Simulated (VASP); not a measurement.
# FeSi2 (Linzhiite): cell size against the level of theory, part 2 of 3

Aim: relax FeSi2 (Linzhiite) at several levels and hold each cell against experiment. LASPH is on for some levels and off for others; the table marks which. The start is a cell from a database of measured crystal structures.

VASP 6.6.1, plane waves and PAW; the level of theory is named at each step.

Still holding for the runs below: The k-mesh is coarse for a metal.

So far. Step 2 (Relaxation with PBEsol): It ends with a largest force of 0.001 eV/Å and a pressure of -0.08 GPa. The volume lies -1.9 % from that of the database's start, which holds the thermal and zero-point expansion of its experiment. The conventional cell has a = 2.681 and c = 5.105 Å.

## (3) Relaxation with LDA

This step: LDA, spin-polarised from a ferromagnetic start (one magnetic atom a cell); plane waves and PAW (Fe, Si) (VASP 6.6.1).

LDA, the lowest rung, knows the local density alone.

Contents of INCAR:

```
SYSTEM = FeSi2
PREC = Accurate
ENCUT = 520
EDIFF = 1E-06
NELM = 100
ISMEAR = -1
SIGMA = 0.05
LREAL = .FALSE.
ALGO = Normal
GGA = CA
NBANDS = 15
ISPIN = 2
MAGMOM = 3 0 0
LMAXMIX = 4
LORBIT = 11
LWAVE = .FALSE.
LCHARG = .FALSE.
KPAR = 2
IBRION = 2
NSW = 60
ISIF = 3
EDIFFG = -0.01
```

Contents of POSCAR:

```
FeSi2
1.0
    2.6960000000      0.0000000000      0.0000000000
    0.0000000000      2.6960000000      0.0000000000
    0.0000000000      0.0000000000      5.1470000000
Fe Si
1 2
Direct
    0.5000000000      0.5000000000      0.0000000000
    0.0000000000      0.0000000000      0.2717000000
    0.0000000000      0.0000000000      0.7283000000
```

Contents of KPOINTS:

```
Automatic mesh
0
Gamma
8 8 5
0 0 0
```

Potentials, in the order of the species: Fe and Si (PBE family, release 64).

Run with:

```
$ mpirun -np 2 vasp_std
```

The program printed:

```text
[banner, memory and clock lines left out]
running    2 mpi-ranks, on    1 nodes
 distrk:  each k-point on    1 cores,    2 groups
 distr:  one band on    1 cores,    1 groups

 POSCAR found type information on POSCAR FeSi
 POSCAR found :  2 types and       3 ions
 [... a notice as in an earlier step ...]

 LDA part: xc-table for (Slater(with rela. corr.)+CA(PZ))
 , standard interpolation
 POSCAR, INCAR and KPOINTS ok, starting setup
 FFT: planning ... GRIDC
 FFT: planning ... GRID_SOFT
 FFT: planning ... GRID
 WAVECAR not read
 entering main loop
       N       E                     dE             d eps       ncg     rms          rms(c)
DAV:   1     0.535883339431E+02    0.53588E+02   -0.67983E+03  2708   0.104E+03
DAV:   2    -0.204485465804E+02   -0.74037E+02   -0.65537E+02  2805   0.198E+02
DAV:   3    -0.236020772875E+02   -0.31535E+01   -0.30397E+01  3705   0.448E+01
DAV:   4    -0.236642072041E+02   -0.62130E-01   -0.62012E-01  3088   0.606E+00
DAV:   5    -0.236658461984E+02   -0.16390E-02   -0.16388E-02  3727   0.104E+00    0.192E+01
DAV:   6    -0.272557288555E+02   -0.35899E+01   -0.19985E+01  3455   0.953E+01    0.197E+01
DAV:   7    -0.228353523375E+02    0.44204E+01   -0.14951E+01  3615   0.857E+01    0.555E+00
DAV:   8    -0.227591290188E+02    0.76223E-01   -0.64330E-01  3564   0.951E+00    0.218E+00
DAV:   9    -0.227319315776E+02    0.27197E-01   -0.46671E-02  4005   0.353E+00    0.110E+00
DAV:  10    -0.227273940201E+02    0.45376E-02   -0.42075E-03  4056   0.112E+00    0.467E-01
DAV:  11    -0.227264811384E+02    0.91288E-03   -0.74585E-04  3426   0.307E-01    0.120E-01
DAV:  12    -0.227264813645E+02   -0.22604E-06   -0.93548E-05  3998   0.949E-02    0.664E-02
DAV:  13    -0.227264842957E+02   -0.29312E-05   -0.55426E-06  3456   0.353E-02    0.285E-02
DAV:  14    -0.227264879136E+02   -0.36179E-05   -0.50212E-06  3379   0.447E-02    0.825E-03
DAV:  15    -0.227264879568E+02   -0.43245E-07   -0.80408E-07  1694   0.971E-03
   1 F= -.22726488E+02 E0= -.22721480E+02  d E =-.227265E+02  mag=     0.0001
 curvature:   0.00 expect dE= 0.000E+00 dE for cont linesearch  0.000E+00
 trial: gam= 0.00000 g(F)=  0.454E-02 g(S)=  0.125E+00 ort = 0.000E+00 (trialstep = 0.100E+01)
 search vector abs. value=  0.129E+00
 bond charge predicted
       N       E                     dE             d eps       ncg     rms          rms(c)
DAV:   1    -0.235404516515E+02   -0.81396E+00   -0.94660E+00  2924   0.569E+01    0.969E+00
DAV:   2    -0.254274524659E+02   -0.18870E+01   -0.79412E+00  3456   0.760E+01    0.144E+01
DAV:   3    -0.227305914797E+02    0.26969E+01   -0.67702E+00  3584   0.632E+01    0.216E+00
DAV:   4    -0.227134713287E+02    0.17120E-01   -0.30744E-01  3124   0.435E+00    0.113E+00
DAV:   5    -0.227006512170E+02    0.12820E-01   -0.21267E-02  3661   0.298E+00    0.455E-01
DAV:   6    -0.226997752305E+02    0.87599E-03   -0.14517E-03  3029   0.277E-01    0.170E-01
DAV:   7    -0.226996255461E+02    0.14968E-03   -0.17879E-04  3666   0.195E-01    0.631E-02
DAV:   8    -0.226996119579E+02    0.13588E-04   -0.93448E-05  3722   0.141E-01    0.186E-02
DAV:   9    -0.226996130334E+02   -0.10756E-05   -0.90118E-06  3169   0.226E-02    0.164E-02
DAV:  10    -0.226996117489E+02    0.12845E-05   -0.85864E-07  1758   0.177E-02    0.804E-03
DAV:  11    -0.226996113799E+02    0.36896E-06   -0.11972E-06  2220   0.117E-02
   2 F= -.22699611E+02 E0= -.22695350E+02  d E =0.268766E-01  mag=     0.0000
[...]
3 F= -.22754717E+02 E0= -.22750026E+02  d E =-.282293E-01  mag=     0.0000
[...]
4 F= -.22754720E+02 E0= -.22750035E+02  d E =-.282322E-01  mag=     0.0000
[...]
5 F= -.22754772E+02 E0= -.22750088E+02  d E =-.516526E-04  mag=     0.0000
[...]
6 F= -.22754789E+02 E0= -.22750106E+02  d E =-.688836E-04  mag=    -0.0000
[...]
7 F= -.22754784E+02 E0= -.22750085E+02  d E =0.528461E-05  mag=    -0.0000
 trial-energy change:    0.000005  1 .order    0.000002   -0.000019    0.000024
 step:   0.3717(harm=  0.3717)  dis= 0.00012  next Energy=   -22.754793 (dE=-0.438E-05)
 bond charge predicted
       N       E                     dE             d eps       ncg     rms          rms(c)
DAV:   1    -0.227548157857E+02   -0.31811E-04   -0.27714E-04  3099   0.293E-01    0.493E-02
DAV:   2    -0.227548813755E+02   -0.65590E-04   -0.26977E-04  3585   0.447E-01    0.806E-02
DAV:   3    -0.227547917512E+02    0.89624E-04   -0.13068E-04  3483   0.319E-01    0.902E-03
DAV:   4    -0.227547912004E+02    0.55080E-06   -0.49059E-06  2770   0.172E-02
   8 F= -.22754791E+02 E0= -.22750101E+02  d E =-.215643E-05  mag=     0.0000
 curvature:  -0.19 expect dE=-0.428E-05 dE for cont linesearch -0.220E-05
 trial: gam= 0.00000 g(F)=  0.525E-13 g(S)=  0.227E-04 ort =-0.167E-04 (trialstep = 0.735E+00)
 search vector abs. value=  0.227E-04
 reached required accuracy - stopping structural energy minimisation
```

Elapsed: 1.9 min, on 2 MPI ranks of Intel Xeon Platinum 8488C (Sapphire Rapids), shared host; peak memory 0.33 GiB.

From OUTCAR (step 3):

```text
The static configuration has the point symmetry D_4h.

 Found     45 irreducible k-points:

   NELECT =      16.0000    total number of electrons

 E-fermi :  10.0373

 spin component 1
 k-point     1 :       0.0000    0.0000    0.0000
  band No.  band energies     occupation
    ...
      4       6.3489      1.00000
      5       8.3627      1.00000
      6       8.4951      1.00000
      7       8.4951      1.00000
      8       9.4163      1.00000
      9      14.6305      0.00000
     10      14.6305      0.00000
     11      16.7329      0.00000
     12      17.3129      0.00000
     13      18.2232      0.00000
    ...

 k-point     2 :       0.1250    0.0000    0.0000
  band No.  band energies     occupation
    ...
      4       6.3233      1.00000
      5       8.2220      1.00000
      6       8.3267      1.00000
      7       8.5548      1.00000
      8       9.1383      1.00000
      9      12.3197      0.00000
     10      15.0687      0.00000
     11      16.3382      0.00000
     12      17.1276      0.00000
     13      17.8275      0.00000
    ...

 k-point     3 :       0.2500    0.0000    0.0000
  band No.  band energies     occupation
    ...
      4       5.6845      1.00000
      5       7.5392      1.00000
      6       7.9639      1.00000
      7       8.5728      1.00000
      8       8.7029      1.00000
      9      10.3722      0.00123
     10      13.9290      0.00000
     11      15.6334      0.00000
     12      16.1724      0.00000
     13      18.0923      0.00000
    ...

 k-point     4 :       0.3750    0.0000    0.0000
  band No.  band energies     occupation
    ...
      4       4.4865      1.00000
      5       6.7083      1.00000
      6       7.4278      1.00000
      7       8.1015      1.00000
      8       8.8571      1.00000
      9      10.1028      0.21268
     10      12.2123      0.00000
     11      13.2696      0.00000
     12      17.6334      0.00000
     13      18.1178      0.00000
    ...

  Total       -0.0236719     -0.0236719     -0.0170322      0.0000000      0.0000000     -0.0000000
  in kB       -1.0482323     -1.0482323     -0.7542171      0.0000000      0.0000000     -0.0000000
  external PRESSURE =      -0.9502272 kB  Pullay stress =       0.0000000 kB

  energy-cutoff  :      520.00
  volume of cell :       36.18
      direct lattice vectors                 reciprocal lattice vectors
     2.669593255  0.000000000 -0.000000000     0.374588900 -0.000000000  0.000000000
     0.000000000  2.669593255 -0.000000000     0.000000000  0.374588900  0.000000000
    -0.000000000  0.000000000  5.076858828     0.000000000  0.000000000  0.196972190

 POSITION                                       TOTAL-FORCE (eV/Angst)
 -----------------------------------------------------------------------------------
      1.33480      1.33480     -0.00000         0.000000      0.000000      0.000000
     -0.00000      0.00000      1.37652         0.000000     -0.000000     -0.000001
     -0.00000      0.00000      3.70034        -0.000000     -0.000000      0.000001
 -----------------------------------------------------------------------------------
    total drift:                               -0.000000      0.000000     -0.000000

  FREE ENERGIE OF THE ION-ELECTRON SYSTEM (eV)
  ---------------------------------------------------
  free  energy   TOTEN  =       -22.7547912004 eV

  energy  without entropy=      -22.7454102181  energy(sigma->0) =      -22.75010071

 total charge
# of ion       s       p       d       tot
------------------------------------------
    1        0.475   0.717   6.762   7.954
    2        0.734   0.909   0.000   1.644
    3        0.734   0.909   0.000   1.644
--------------------------------------------------
tot          1.944   2.536   6.762  11.242

 magnetization (x)
# of ion       s       p       d       tot
------------------------------------------
    1        0.000   0.000   0.000   0.000
    2       -0.000  -0.000   0.000  -0.000
    3       -0.000  -0.000   0.000  -0.000
--------------------------------------------------
tot         -0.000  -0.000   0.000   0.000

[... 8 parts as in an earlier step ...]

[... 4 further parts left out ...]
```

CONTCAR:

```
FeSi2
   1.00000000000000
     2.6695932545654681    0.0000000000000000   -0.0000000000000000
     0.0000000000000000    2.6695932545654681   -0.0000000000000000
    -0.0000000000000000    0.0000000000000000    5.0768588277533659
  Fe              Si
     1     2
Direct
     0.5000000000000000    0.5000000000000000    0.0000000000000000
     0.0000000000000000    0.0000000000000000    0.2711356440524390
     0.0000000000000000    0.0000000000000000    0.7288643559475612
```

The PAW data sets were made with PBE, though LDA sets exist; this is a small mismatch.

Step by step:

```csv
step,energy less that of the first step (eV),largest force (eV/Å),pressure (GPa),volume (Å³)
1,0.0000,0.2169,-6.82,37.41
2,0.0269,0.4706,10.85,34.61
3,-0.0282,0.0426,-0.15,36.21
4,-0.0282,0.0481,0.01,36.18
5,-0.0283,0.0189,0.08,36.16
6,-0.0283,0.0043,0.08,36.17
7,-0.0283,0.0058,-0.13,36.20
8,-0.0283,0.0000,-0.10,36.18
```

```csv
"conventional cell, symmetrised",before,after,change
a (Å),2.696,2.670,-1.0 %
b (Å),2.696,2.670,-1.0 %
c (Å),5.147,5.077,-1.4 %
volume (Å³/atom),12.47,12.06,-3.3 %
```

Final coordinates:

```xyz
3
Lattice="2.6696 0.0000 0.0000 0.0000 2.6696 0.0000 0.0000 0.0000 5.0769" Properties=species:S:1:pos:R:3 pbc="T T T"
Fe    1.3348    1.3348    0.0000
Si    0.0000    0.0000    1.3765
Si    0.0000    0.0000    3.7003
```

Numbers from this step:

- free energy (TOTEN): -22.75 eV
- energy at zero smearing: -22.75 eV
- Fermi energy: 10.04 eV
- pressure: -0.09502 GPa
- SCF cycles over all ionic steps: 58

It ends at 12.06 Å³/atom, -3.3 % from the start, with -0.10 GPa left. The conventional cell has a = 2.670 and c = 5.077 Å.

## (4) Relaxation with PBE

This step: PBE, spin-polarised from a ferromagnetic start (one magnetic atom a cell); plane waves and PAW (Fe, Si) (VASP 6.6.1).

PBE, the usual starting point, adds the gradient of the density.

Edit INCAR of step 3 so:

```diff
@@ -9,3 +9,3 @@
 ALGO = Normal
-GGA = CA
+GGA = PE
 NBANDS = 15
```

POSCAR is that of step 3.

KPOINTS is that of step 3.

Run with:

```
$ mpirun -np 2 vasp_std
```

The program printed:

```text
[banner, memory and clock lines left out]
running    2 mpi-ranks, on    1 nodes
[...]
LDA part: xc-table for (Slater+PW92), standard interpolation
 POSCAR, INCAR and KPOINTS ok, starting setup
[...]
entering main loop
       N       E                     dE             d eps       ncg     rms          rms(c)
DAV:   1     0.556495491344E+02    0.55650E+02   -0.67968E+03  2708   0.104E+03
DAV:   2    -0.179680562505E+02   -0.73618E+02   -0.65169E+02  2819   0.198E+02
DAV:   3    -0.210396353340E+02   -0.30716E+01   -0.29710E+01  3670   0.442E+01
DAV:   4    -0.210993069114E+02   -0.59672E-01   -0.59552E-01  3095   0.593E+00
[...]
DAV:  16    -0.202472170174E+02   -0.64756E-05   -0.62230E-06  4013   0.509E-02    0.989E-03
DAV:  17    -0.202472210437E+02   -0.40263E-05   -0.97944E-06  4062   0.635E-02    0.333E-03
DAV:  18    -0.202472216806E+02   -0.63692E-06   -0.16164E-06  2239   0.191E-02
   1 F= -.20247222E+02 E0= -.20241982E+02  d E =-.202472E+02  mag=     0.0001
[... from here on, the cycles between the ionic steps are left out ...]
   2 F= -.20247789E+02 E0= -.20242657E+02  d E =-.567613E-03  mag=     0.0000
   3 F= -.20248924E+02 E0= -.20243752E+02  d E =-.170195E-02  mag=     0.0000
   4 F= -.20248922E+02 E0= -.20243751E+02  d E =-.170078E-02  mag=     0.0000
   5 F= -.20249052E+02 E0= -.20243970E+02  d E =-.129205E-03  mag=     0.0000
   6 F= -.20249064E+02 E0= -.20243962E+02  d E =-.141926E-03  mag=    -0.0000
   7 F= -.20249080E+02 E0= -.20243988E+02  d E =-.157026E-04  mag=    -0.0000
 trial-energy change:   -0.000016  1 .order   -0.000013   -0.000030    0.000004
 step:   0.7618(harm=  0.7618)  dis= 0.00050  next Energy=   -20.249077 (dE=-0.131E-04)
 reached required accuracy - stopping structural energy minimisation
```

The job ended after 1.7 min (2 MPI ranks; peak memory 0.36 GiB).

Parts of OUTCAR (step 4):

```text
  Total       -0.0045895     -0.0045895     -0.0054301      0.0000000      0.0000000      0.0000000
  in kB       -0.1955333     -0.1955333     -0.2313461      0.0000000      0.0000000      0.0000000
  external PRESSURE =      -0.2074709 kB  Pullay stress =       0.0000000 kB

 POSITION                                       TOTAL-FORCE (eV/Angst)
 -----------------------------------------------------------------------------------
      1.35331      1.35331      5.13337        -0.000000     -0.000000      0.000000
     -0.00000      0.00000      1.39655        -0.000000     -0.000000      0.000583
     -0.00000      2.70662      3.73681         0.000000      0.000000     -0.000583
 -----------------------------------------------------------------------------------
    total drift:                               -0.000000      0.000000      0.000000

  FREE ENERGIE OF THE ION-ELECTRON SYSTEM (eV)
  ---------------------------------------------------
  free  energy   TOTEN  =       -20.2490800871 eV

  energy  without entropy=      -20.2388962850  energy(sigma->0) =      -20.24398819

 magnetization (x)
# of ion       s       p       d       tot
------------------------------------------
    1       -0.000  -0.000  -0.000  -0.000
    2        0.000   0.000   0.000   0.000
    3        0.000   0.000   0.000   0.000
--------------------------------------------------
tot          0.000   0.000  -0.000  -0.000

[... 2 parts as in an earlier step ...]

[... 2 further parts left out ...]
[key lines of the parts left out:]
E-fermi :   9.7904
```

The steps of the relaxation:

```
step  energy less that of the first step (eV)  largest force (eV/Å)  pressure (GPa)  volume (Å³)
   1                                   0.0000                0.1177            0.92        37.41
   2                                  -0.0006                0.1471           -1.04        37.80
   3                                  -0.0017                0.0264           -0.28        37.62
   4                                  -0.0017                0.0236           -0.17        37.62
   5                                  -0.0018                0.0089            0.19        37.57
   6                                  -0.0018                0.0121            0.09        37.58
   7                                  -0.0019                0.0006           -0.02        37.61
```

```csv
"conventional cell, symmetrised",before,after,change
a (Å),2.696,2.707,+0.4 %
b (Å),2.696,2.707,+0.4 %
c (Å),5.147,5.133,-0.3 %
volume (Å³/atom),12.47,12.54,+0.5 %
```

Final coordinates:

```
Fe Si
1.0
     2.70662    0.00000    0.00000
     0.00000    2.70662    0.00000
     0.00000    0.00000    5.13337
Fe Si
1 2
Direct
  0.50000 0.50000 0.00000
  0.00000 0.00000 0.27205
  0.00000 0.00000 0.72795
```

It ends at 12.54 Å³/atom, +0.5 % from the start, with -0.02 GPa left. The conventional cell has a = 2.707 and c = 5.133 Å.

[end of part 2 of 3]

[Lines on the potential files, build, host, timing and source positions are cut from VASP's logs without a mark.]

[Logs are printed without paths, hosts, clocks, repeated set-up lines and the standing remarks that a program may print on its own settings, such as how far it seeks lower states.]

[Hosts, paths, dates, database ids (printed as entryN), source tags and the programs' standing remarks are cut or masked in the printed files.]

[A measured line is paired with the nearest computed mode of its activity, which favours agreement.]

[In band tables of VASP the shares of atoms and orbitals are scaled to a sum of 1 inside the atoms' spheres.]
